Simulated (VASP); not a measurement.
# ZnSe (F-43m) in VASP: notebook

Runs on ZnSe. Level: r2SCAN+rVV10. Tasks: single point.

Everything below comes from runs of VASP 6.6.1. Logs are shortened: lines on timing, memory, paths and dates and some standing lists are left out, and cuts for length are marked.

**Experimental background.**

From “Alloy Disordering Effects on the Thermal Conductivity and Energy Gap Temperature Dependence of Cd1−xZnxSe Ternary Crystals Grown by the Bridgman Method”, 2023, pmc:10253836, for a bulk crystal of ZnSe at 300 K: band gap 2.695 ± 0.003 eV (an exciton energy, a little under the gap).

The results are compared with them further down.

## 1. The cell of the first run

The structure is cubic, space group F-43m (No. 216). Conventional cell: a = 5.640 Å, b = 5.640 Å, c = 5.640 Å, α = 90.00°, β = 90.00°, γ = 90.00°. Within 3.2 Å of Zn (site symmetry -43m) lie 4 Se at 2.44 Å. Se (site symmetry -43m) has 4 Zn at 2.44 Å within 3.2 Å.

## 2. Single point, r2SCAN+rVV10

POSCAR reads:

```
ZnSe
1.0
    0.0000000000      2.8199487293      2.8199487293
    2.8199487293      0.0000000000      2.8199487293
    2.8199487293      2.8199487293      0.0000000000
Zn Se
1 1
Direct
    0.0000000000      0.0000000000      0.0000000000
    0.2500000000      0.2500000000      0.2500000000
```

INCAR.step1 reads:

```
SYSTEM = ZnSe
  PREC = Accurate
  ENCUT = 550
  ISMEAR = 0
  SIGMA = 0.02
  LREAL = .False.
  LASPH = .True.
  NELM = 120
  NBANDS = 16
  GGA = PE
  ALGO = Normal
  EDIFF = 1E-5
  LWAVE = .True.
  LCHARG = .False.
  GGA_COMPAT = .False.
```

INCAR.step2 reads:

```
SYSTEM = ZnSe
  PREC = Accurate
  ENCUT = 550
  EDIFF = 1E-6
  ISMEAR = 0
  SIGMA = 0.02
  LREAL = .False.
  LASPH = .True.
  NELM = 120
  ALGO = Normal
  ISIF = 2
  LWAVE = .False.
  LCHARG = .True.
  METAGGA = R2SCAN
  LMIXTAU = .True.
  LUSE_VDW = .True.
  IVDW_NL = 2
  BPARAM = 11.95
  CPARAM = 0.0093
  LELF = .True.
  LVHAR = .True.
  NBANDS = 16
  ISTART = 1
  GGA_COMPAT = .False.
```

KPOINTS reads:

```
Automatic mesh
0
Gamma
  8 8 8
  0 0 0
```

Potentials or basis: VASP PAW PBE potentials, release 64 (Zn, Se).

On the command line:

```sh
$ cat potpaw_PBE.64/Zn/POTCAR potpaw_PBE.64/Se/POTCAR > POTCAR
$ cp INCAR.step1 INCAR
$ mpirun -np 1 vasp_std > vasp.out
$ cp INCAR.step2 INCAR
$ mpirun -np 1 vasp_std > vasp.out
```

OUTCAR:

```text
SYSTEM = ZnSe
   PREC = Accurate
   ENCUT = 550
   EDIFF = 1E-6
   ISMEAR = 0
   LREAL = .False.
   LASPH = .True.
   NELM = 120
   ISIF = 2
   METAGGA = R2SCAN
   IVDW_NL = 2
   BPARAM = 11.95
   ISTART = 1

 ion  position               nearest neighbor table
   1  0.000  0.000  0.000-   2 2.44   2 2.44   2 2.44   2 2.44
   2  0.250  0.250  0.250-   1 2.44   1 2.44   1 2.44   1 2.44

  LATTYP: Found a face centered cubic cell.
 ALAT       =     5.6398974586

  Lattice vectors:

 A1 = (   0.0000000000,   2.8199487293,   2.8199487293)
 A2 = (   2.8199487293,   0.0000000000,   2.8199487293)
 A3 = (   2.8199487293,   2.8199487293,   0.0000000000)

Analysis of symmetry for initial positions (statically):
=====================================================================
 Subroutine PRICEL returns:
 Original cell was already a primitive cell.

 Routine SETGRP: Setting up the symmetry group for a
 face centered cubic supercell.

 Subroutine GETGRP returns: Found 24 space group operations
 (whereof 24 operations were pure point group operations)
 out of a pool of 48 trial point group operations.

The static configuration has the point symmetry T_d .

Analysis of symmetry for dynamics (positions and initial velocities):
=====================================================================
 Subroutine PRICEL returns:
 Original cell was already a primitive cell.

 Routine SETGRP: Setting up the symmetry group for a
 face centered cubic supercell.

 Subroutine GETGRP returns: Found 24 space group operations
 (whereof 24 operations were pure point group operations)
 out of a pool of 48 trial point group operations.

The dynamic configuration has the point symmetry T_d .

 Subroutine INISYM returns: Found 24 space group operations
 (whereof 24 operations are pure point group operations),
 and found     1 'primitive' translations

----------------------------------------------------------------------------------------

                                     Primitive cell

  volume of cell :      44.8491

  direct lattice vectors                    reciprocal lattice vectors
     0.000000000  2.819948729  2.819948729    -0.177308188  0.177308188  0.177308188
     2.819948729  0.000000000  2.819948729     0.177308188 -0.177308188  0.177308188
     2.819948729  2.819948729  0.000000000     0.177308188  0.177308188 -0.177308188

  length of vectors
     3.988009738  3.988009738  3.988009738     0.307106791  0.307106791  0.307106791

  position of ions in fractional coordinates (direct lattice)
     0.000000000  0.000000000  0.000000000
     0.250000000  0.250000000  0.250000000

  ion indices of the primitive-cell ions
   primitive index   ion index
                 1           1
                 2           2

----------------------------------------------------------------------------------------

 KPOINTS: Automatic mesh

Automatic generation of k-mesh.
 Grid dimensions read from file:
 generate k-points for:    8    8    8

 Generating k-lattice:

  Cartesian coordinates                     Fractional coordinates (reciprocal lattice)
    -0.022163524  0.022163524  0.022163524     0.125000000  0.000000000  0.000000000
     0.022163524 -0.022163524  0.022163524     0.000000000  0.125000000  0.000000000
     0.022163524  0.022163524 -0.022163524     0.000000000  0.000000000  0.125000000

  Length of vectors
     0.038388349  0.038388349  0.038388349

  Shift w.r.t. Gamma in fractional coordinates (k-lattice)
     0.000000000  0.000000000  0.000000000

 Subroutine IBZKPT returns following result:
 ===========================================

 Found     29 irreducible k-points:

 Following reciprocal coordinates:
            Coordinates               Weight
  0.000000  0.000000  0.000000      1.000000
  0.125000  0.000000  0.000000      8.000000
  0.250000  0.000000  0.000000      8.000000
  0.375000  0.000000  0.000000      8.000000
  0.500000  0.000000  0.000000      4.000000
  0.125000  0.125000  0.000000      6.000000
[... 16 lines left out ...]
  0.500000  0.250000  0.125000     48.000000
 -0.375000  0.250000  0.125000     24.000000
 [... further k-points ...]
   k-points           NKPTS =     29   k-points in BZ     NKDIM =     29   number of bands    NBANDS=     16
   number of dos      NEDOS =    301   number of ions     NIONS =      2
   total plane-waves  NPLWV =  32768
   dimension x,y,z NGX =    32 NGY =   32 NGZ =   32
   dimension x,y,z NGXF=    64 NGYF=   64 NGZF=   64
   ions per type =               1   1
   NGX,Y,Z   is equivalent  to a cutoff of  13.34, 13.34, 13.34 a.u.
   NGXF,Y,Z  is equivalent  to a cutoff of  26.68, 26.68, 26.68 a.u.
 SYSTEM =  ZnSe
   PREC   = accura    normal or accurate (medium, high low for compatibility)
   ISTART =      1    job   : 0-new  1-cont  2-samecut
   ICHARG =      0    charge: 1-file 2-atom 10-const
   ISPIN  =      1    spin polarized calculation?
   LNONCOLLINEAR =      F non collinear calculations
   LSORBIT =      F    spin-orbit coupling
   LASPH  =      T    aspherical Exc in radial PAW
   ENCUT  =  550.0 eV  40.42 Ry    6.36 a.u.   7.63  7.63  7.63*2*pi/ulx,y,z
   NELM   =    120;   NELMIN=  2; NELMDL=  0     # of ELM steps
   EDIFF  = 0.1E-05   stopping-criterion for ELM
   LREAL  =      F    real-space projection
   EDIFFG = 0.1E-04   stopping-criterion for IOM
   NSW    =      0    number of steps for IOM
   IBRION =     -1    ionic relax: 0-MD 1-quasi-New 2-CG
   NFREE  =      0    steps in history (QN), initial steepest desc. (CG)
   ISIF   =      2    stress and relaxation
   ISYM   =      2    0-nonsym 1-usesym 2-fastsym
   POTIM  = 0.5000    time-step for ionic-motion
   TEBEG  =    0.0;   TEEND  =   0.0 temperature during run
   PSTRESS=    0.0 pullay stress
   NELECT =      18.0000    total number of electrons
   NUPDOWN=      -1.0000    fix difference up-down
   EMIN   =  10.00;   EMAX   =-10.00  energy-range for DOS
   EFERMI =   0.00;   METHOD = LEGACY
   ISMEAR =     0;   SIGMA  =   0.02  broadening in eV -4-tet -1-fermi 0-gaus
   EFERMI_NEDOS =   21; number of points for ismear=-14 and -15
   IALGO  =     38    algorithm
   IMIX   =      4    mixing-type and parameters
     AMIX     =   0.40;   BMIX     =  1.00
     AMIX_MAG =   1.60;   BMIX_MAG =  1.00
  volume/ion in A,a.u.               =      22.42       151.33
  Fermi-wavevector in a.u.,A,eV,Ry     =   1.207576  2.281988 19.840555  1.458240
  Thomas-Fermi vector in A             =   2.343210
   LORBIT       =      0    0 simple, 1 ext, 2 COOP (PROOUT), +10 PAW based schemes
   METAGGA = R2SCAN    functional components
   LHFCALC =     F    Hartree Fock is set to
   AEXX    =    0.0000 exact exchange contribution
   IVDW_NL    =     2    kernel type
   BPARAM     =11.9500
   IVDW    =     0    specifies the selected vdW correction
   LEPSILON=     F    determine dielectric tensor
   LRPA    =     F    only Hartree local field effects (RPA)
 non-spin polarized calculation
 Gauss-broadening in eV      SIGMA  =   0.02
  energy-cutoff  :      550.00
  volume of cell :       44.85
 maximum number of plane-waves:      1363
 NGX is ok and might be reduce to    32
   NGX = 15   NGY = 15   NGZ = 15

 number of electron      17.9999985 magnetization

 Free energy of the ion-electron system (eV)
  ---------------------------------------------------
  ext. energy  EPLUGINS =         0.00000000
  ---------------------------------------------------
  free energy    TOTEN  =       -24.37677254 eV

  energy without entropy =      -24.37677254  energy(sigma->0) =      -24.37677254

 E-fermi :   1.5290     XC(G=0): -10.0554

 val. band max:        1.4188653949   @ k =   0.0000   0.0000   0.0000
 cond. band min:       3.3042652322   @ k =   0.0000   0.0000   0.0000
 fundamental gap:      1.8853998373
 Fermi energy:         1.5290269139

 k-point     1 :       0.0000    0.0000    0.0000
  band No.  band energies     occupation
      1     -12.4018      2.00000
      2      -5.3225      2.00000
      3      -5.3225      2.00000
      4      -5.3225      2.00000
      5      -4.8987      2.00000
      6      -4.8987      2.00000
[... 8 lines left out ...]
     15      13.4566      0.00000
     16      13.4566      0.00000

 k-point     2 :       0.1250    0.0000    0.0000
  band No.  band energies     occupation
      1     -12.2942      2.00000
      2      -5.3149      2.00000
      3      -5.3051      2.00000
      4      -5.3051      2.00000
      5      -4.9001      2.00000
      6      -4.9001      2.00000
[... 8 lines left out ...]
     15      12.6337      0.00000
     16      12.8816      0.00000

 k-point     3 :       0.2500    0.0000    0.0000
  band No.  band energies     occupation
      1     -12.0145      2.00000
      2      -5.2664      2.00000
      3      -5.2664      2.00000
      4      -5.2559      2.00000
      5      -4.8988      2.00000
      6      -4.8988      2.00000
[... 8 lines left out ...]
     15      12.4011      0.00000
     16      12.6733      0.00000

 k-point     4 :       0.3750    0.0000    0.0000
  band No.  band energies     occupation
      1     -11.6994      2.00000
      2      -5.2344      2.00000
      3      -5.2344      2.00000
      4      -5.0472      2.00000
      5      -4.8882      2.00000
      6      -4.8882      2.00000
[... 8 lines left out ...]
     15      13.6151      0.00000
     16      13.6151      0.00000

 k-point     5 :       0.5000    0.0000    0.0000
  band No.  band energies     occupation
      1     -11.5557      2.00000
      2      -5.2236      2.00000
      3      -5.2236      2.00000
      4      -4.8805      2.00000
      5      -4.8805      2.00000
      6      -4.7395      2.00000
[... 8 lines left out ...]
     15      15.2702      0.00000
     16      15.2702      0.00000

 k-point     6 :       0.1250    0.1250    0.0000
  band No.  band energies     occupation
      1     -12.2583      2.00000
      2      -5.3308      2.00000
      3      -5.2899      2.00000
      4      -5.2899      2.00000
      5      -4.9108      2.00000
      6      -4.8910      2.00000
[... 8 lines left out ...]
     15      13.3566      0.00000
     16      13.6892      0.00000

 k-point     7 :       0.2500    0.1250    0.0000
  band No.  band energies     occupation
      1     -12.0351      2.00000
      2      -5.3118      2.00000
      3      -5.2493      2.00000
      4      -5.2455      2.00000
      5      -4.9168      2.00000
      6      -4.8843      2.00000
[... 8 lines left out ...]
     15      13.5503      0.00000
     16      14.1822      0.00000

 k-point     8 :       0.3750    0.1250    0.0000
  band No.  band energies     occupation
      1     -11.7270      2.00000
      2      -5.2496      2.00000
      3      -5.2122      2.00000
      4      -5.1306      2.00000
      5      -4.8981      2.00000
      6      -4.8772      2.00000
[... 8 lines left out ...]
     15      13.7954      0.00000
     16      14.3863      0.00000

 k-point     9 :       0.5000    0.1250    0.0000
  band No.  band energies     occupation
      1     -11.5182      2.00000
      2      -5.2221      2.00000
      3      -5.1985      2.00000
      4      -4.9303      2.00000
      5      -4.8782      2.00000
      6      -4.7620      2.00000
[... 8 lines left out ...]
     15      14.6318      0.00000
     16      15.2814      0.00000
[... 172 lines left out ...]
 k-point    19 :       0.5000    0.3750    0.0000
  band No.  band energies     occupation
      1     -11.3148      2.00000
      2      -5.2562      2.00000
      3      -5.0706      2.00000
      4      -5.0487      2.00000
      5      -4.8559      2.00000
      6      -4.7353      2.00000
[... 8 lines left out ...]
     15      15.7614      0.00000
     16      16.5524      0.00000

 k-point    20 :      -0.3750    0.3750    0.0000
  band No.  band energies     occupation
      1     -11.2893      2.00000
      2      -5.2190      2.00000
      3      -5.0922      2.00000
      4      -4.9874      2.00000
      5      -4.8759      2.00000
      6      -4.6265      2.00000
[... 8 lines left out ...]
     15      14.0614      0.00000
     16      17.7065      0.00000

 k-point    21 :       0.5000    0.5000    0.0000
  band No.  band energies     occupation
      1     -11.2675      2.00000
      2      -5.2774      2.00000
      3      -5.0444      2.00000
      4      -5.0444      2.00000
      5      -4.8464      2.00000
      6      -4.7167      2.00000
[... 8 lines left out ...]
     15      16.0444      0.00000
     16      16.5670      0.00000

 k-point    22 :       0.3750    0.2500    0.1250
  band No.  band energies     occupation
      1     -11.7952      2.00000
      2      -5.2749      2.00000
      3      -5.2094      2.00000
      4      -5.1817      2.00000
      5      -4.9150      2.00000
      6      -4.8729      2.00000
[... 8 lines left out ...]
     15      14.3804      0.00000
     16      15.6427      0.00000

 k-point    23 :       0.5000    0.2500    0.1250
  band No.  band energies     occupation
      1     -11.5317      2.00000
      2      -5.2159      2.00000
      3      -5.1814      2.00000
      4      -5.0351      2.00000
      5      -4.8865      2.00000
      6      -4.8393      2.00000
[... 8 lines left out ...]
     15      14.7856      0.00000
     16      15.8157      0.00000

 k-point    24 :      -0.3750    0.2500    0.1250
  band No.  band energies     occupation
      1     -11.4143      2.00000
      2      -5.2054      2.00000
      3      -5.1658      2.00000
      4      -4.9371      2.00000
      5      -4.8928      2.00000
      6      -4.6865      2.00000
[... 8 lines left out ...]
     15      14.8442      0.00000
     16      15.7655      0.00000

 [... further k-points ...]
[... 5 lines left out ...]
  --------------------------------------------------------------------------------------
  -------------------------------------------------------------------------------------
  Total        0.0709251      0.0709251      0.0709251     -0.0000000     -0.0000000     -0.0000000
  in kB        2.5337101      2.5337101      2.5337101     -0.0000000     -0.0000000     -0.0000000
  external PRESSURE =       2.5337101 kB  Pullay stress =       0.0000000 kB

 VOLUME and BASIS-vectors are now :
 -----------------------------------------------------------------------------
  energy-cutoff  :      550.00
  volume of cell :       44.85
      direct lattice vectors                 reciprocal lattice vectors
     0.000000000  2.819948729  2.819948729    -0.177308188  0.177308188  0.177308188
     2.819948729  0.000000000  2.819948729     0.177308188 -0.177308188  0.177308188
     2.819948729  2.819948729  0.000000000     0.177308188  0.177308188 -0.177308188

 POSITION                                       TOTAL-FORCE (eV/Angst)
 -----------------------------------------------------------------------------------
      0.00000      0.00000      0.00000         0.000000      0.000000      0.000000
      1.40997      1.40997      1.40997        -0.000000     -0.000000     -0.000000
 -----------------------------------------------------------------------------------
    total drift:                               -0.000000     -0.000000     -0.000000

  FREE ENERGIE OF THE ION-ELECTRON SYSTEM (eV)
  ---------------------------------------------------
  free  energy   TOTEN  =       -24.3767725405 eV

  energy  without entropy=      -24.3767725405  energy(sigma->0) =      -24.37677254
```

Wall time 1.9 min (1 thread of Intel Xeon 8481C, shared host); peak memory 0.33 GiB.

What came out:

| Quantity | Value |
| --- | --- |
| Free energy | -24.3768 eV |
| Pressure | 0.3 GPa |
| Band gap on the k mesh | 1.89 eV |

Levels at points of the mesh, in eV from the valence-band top:
| k point | band 6 | band 7 | band 8 | band 9 | band 10 | band 11 | band 12 | band 13 |
| --- | --- | --- | --- | --- | --- | --- | --- | --- |
| (0.00, 0.00, 0.00) | -6.32 | 0.00 | 0.00 | 0.00 | 1.89 | 6.29 | 6.29 | 6.29 |
| (0.50, 0.00, 0.00) | -6.16 | -5.42 | -0.91 | -0.91 | 3.04 | 6.83 | 6.83 | 9.02 |
| (0.50, 0.50, 0.00) | -6.14 | -4.87 | -2.30 | -2.30 | 3.23 | 3.83 | 11.57 | 12.15 |

Caveat: the PAW data sets were made with another functional, which shifts forces and pressure a little.

[end of part 1 of 2]
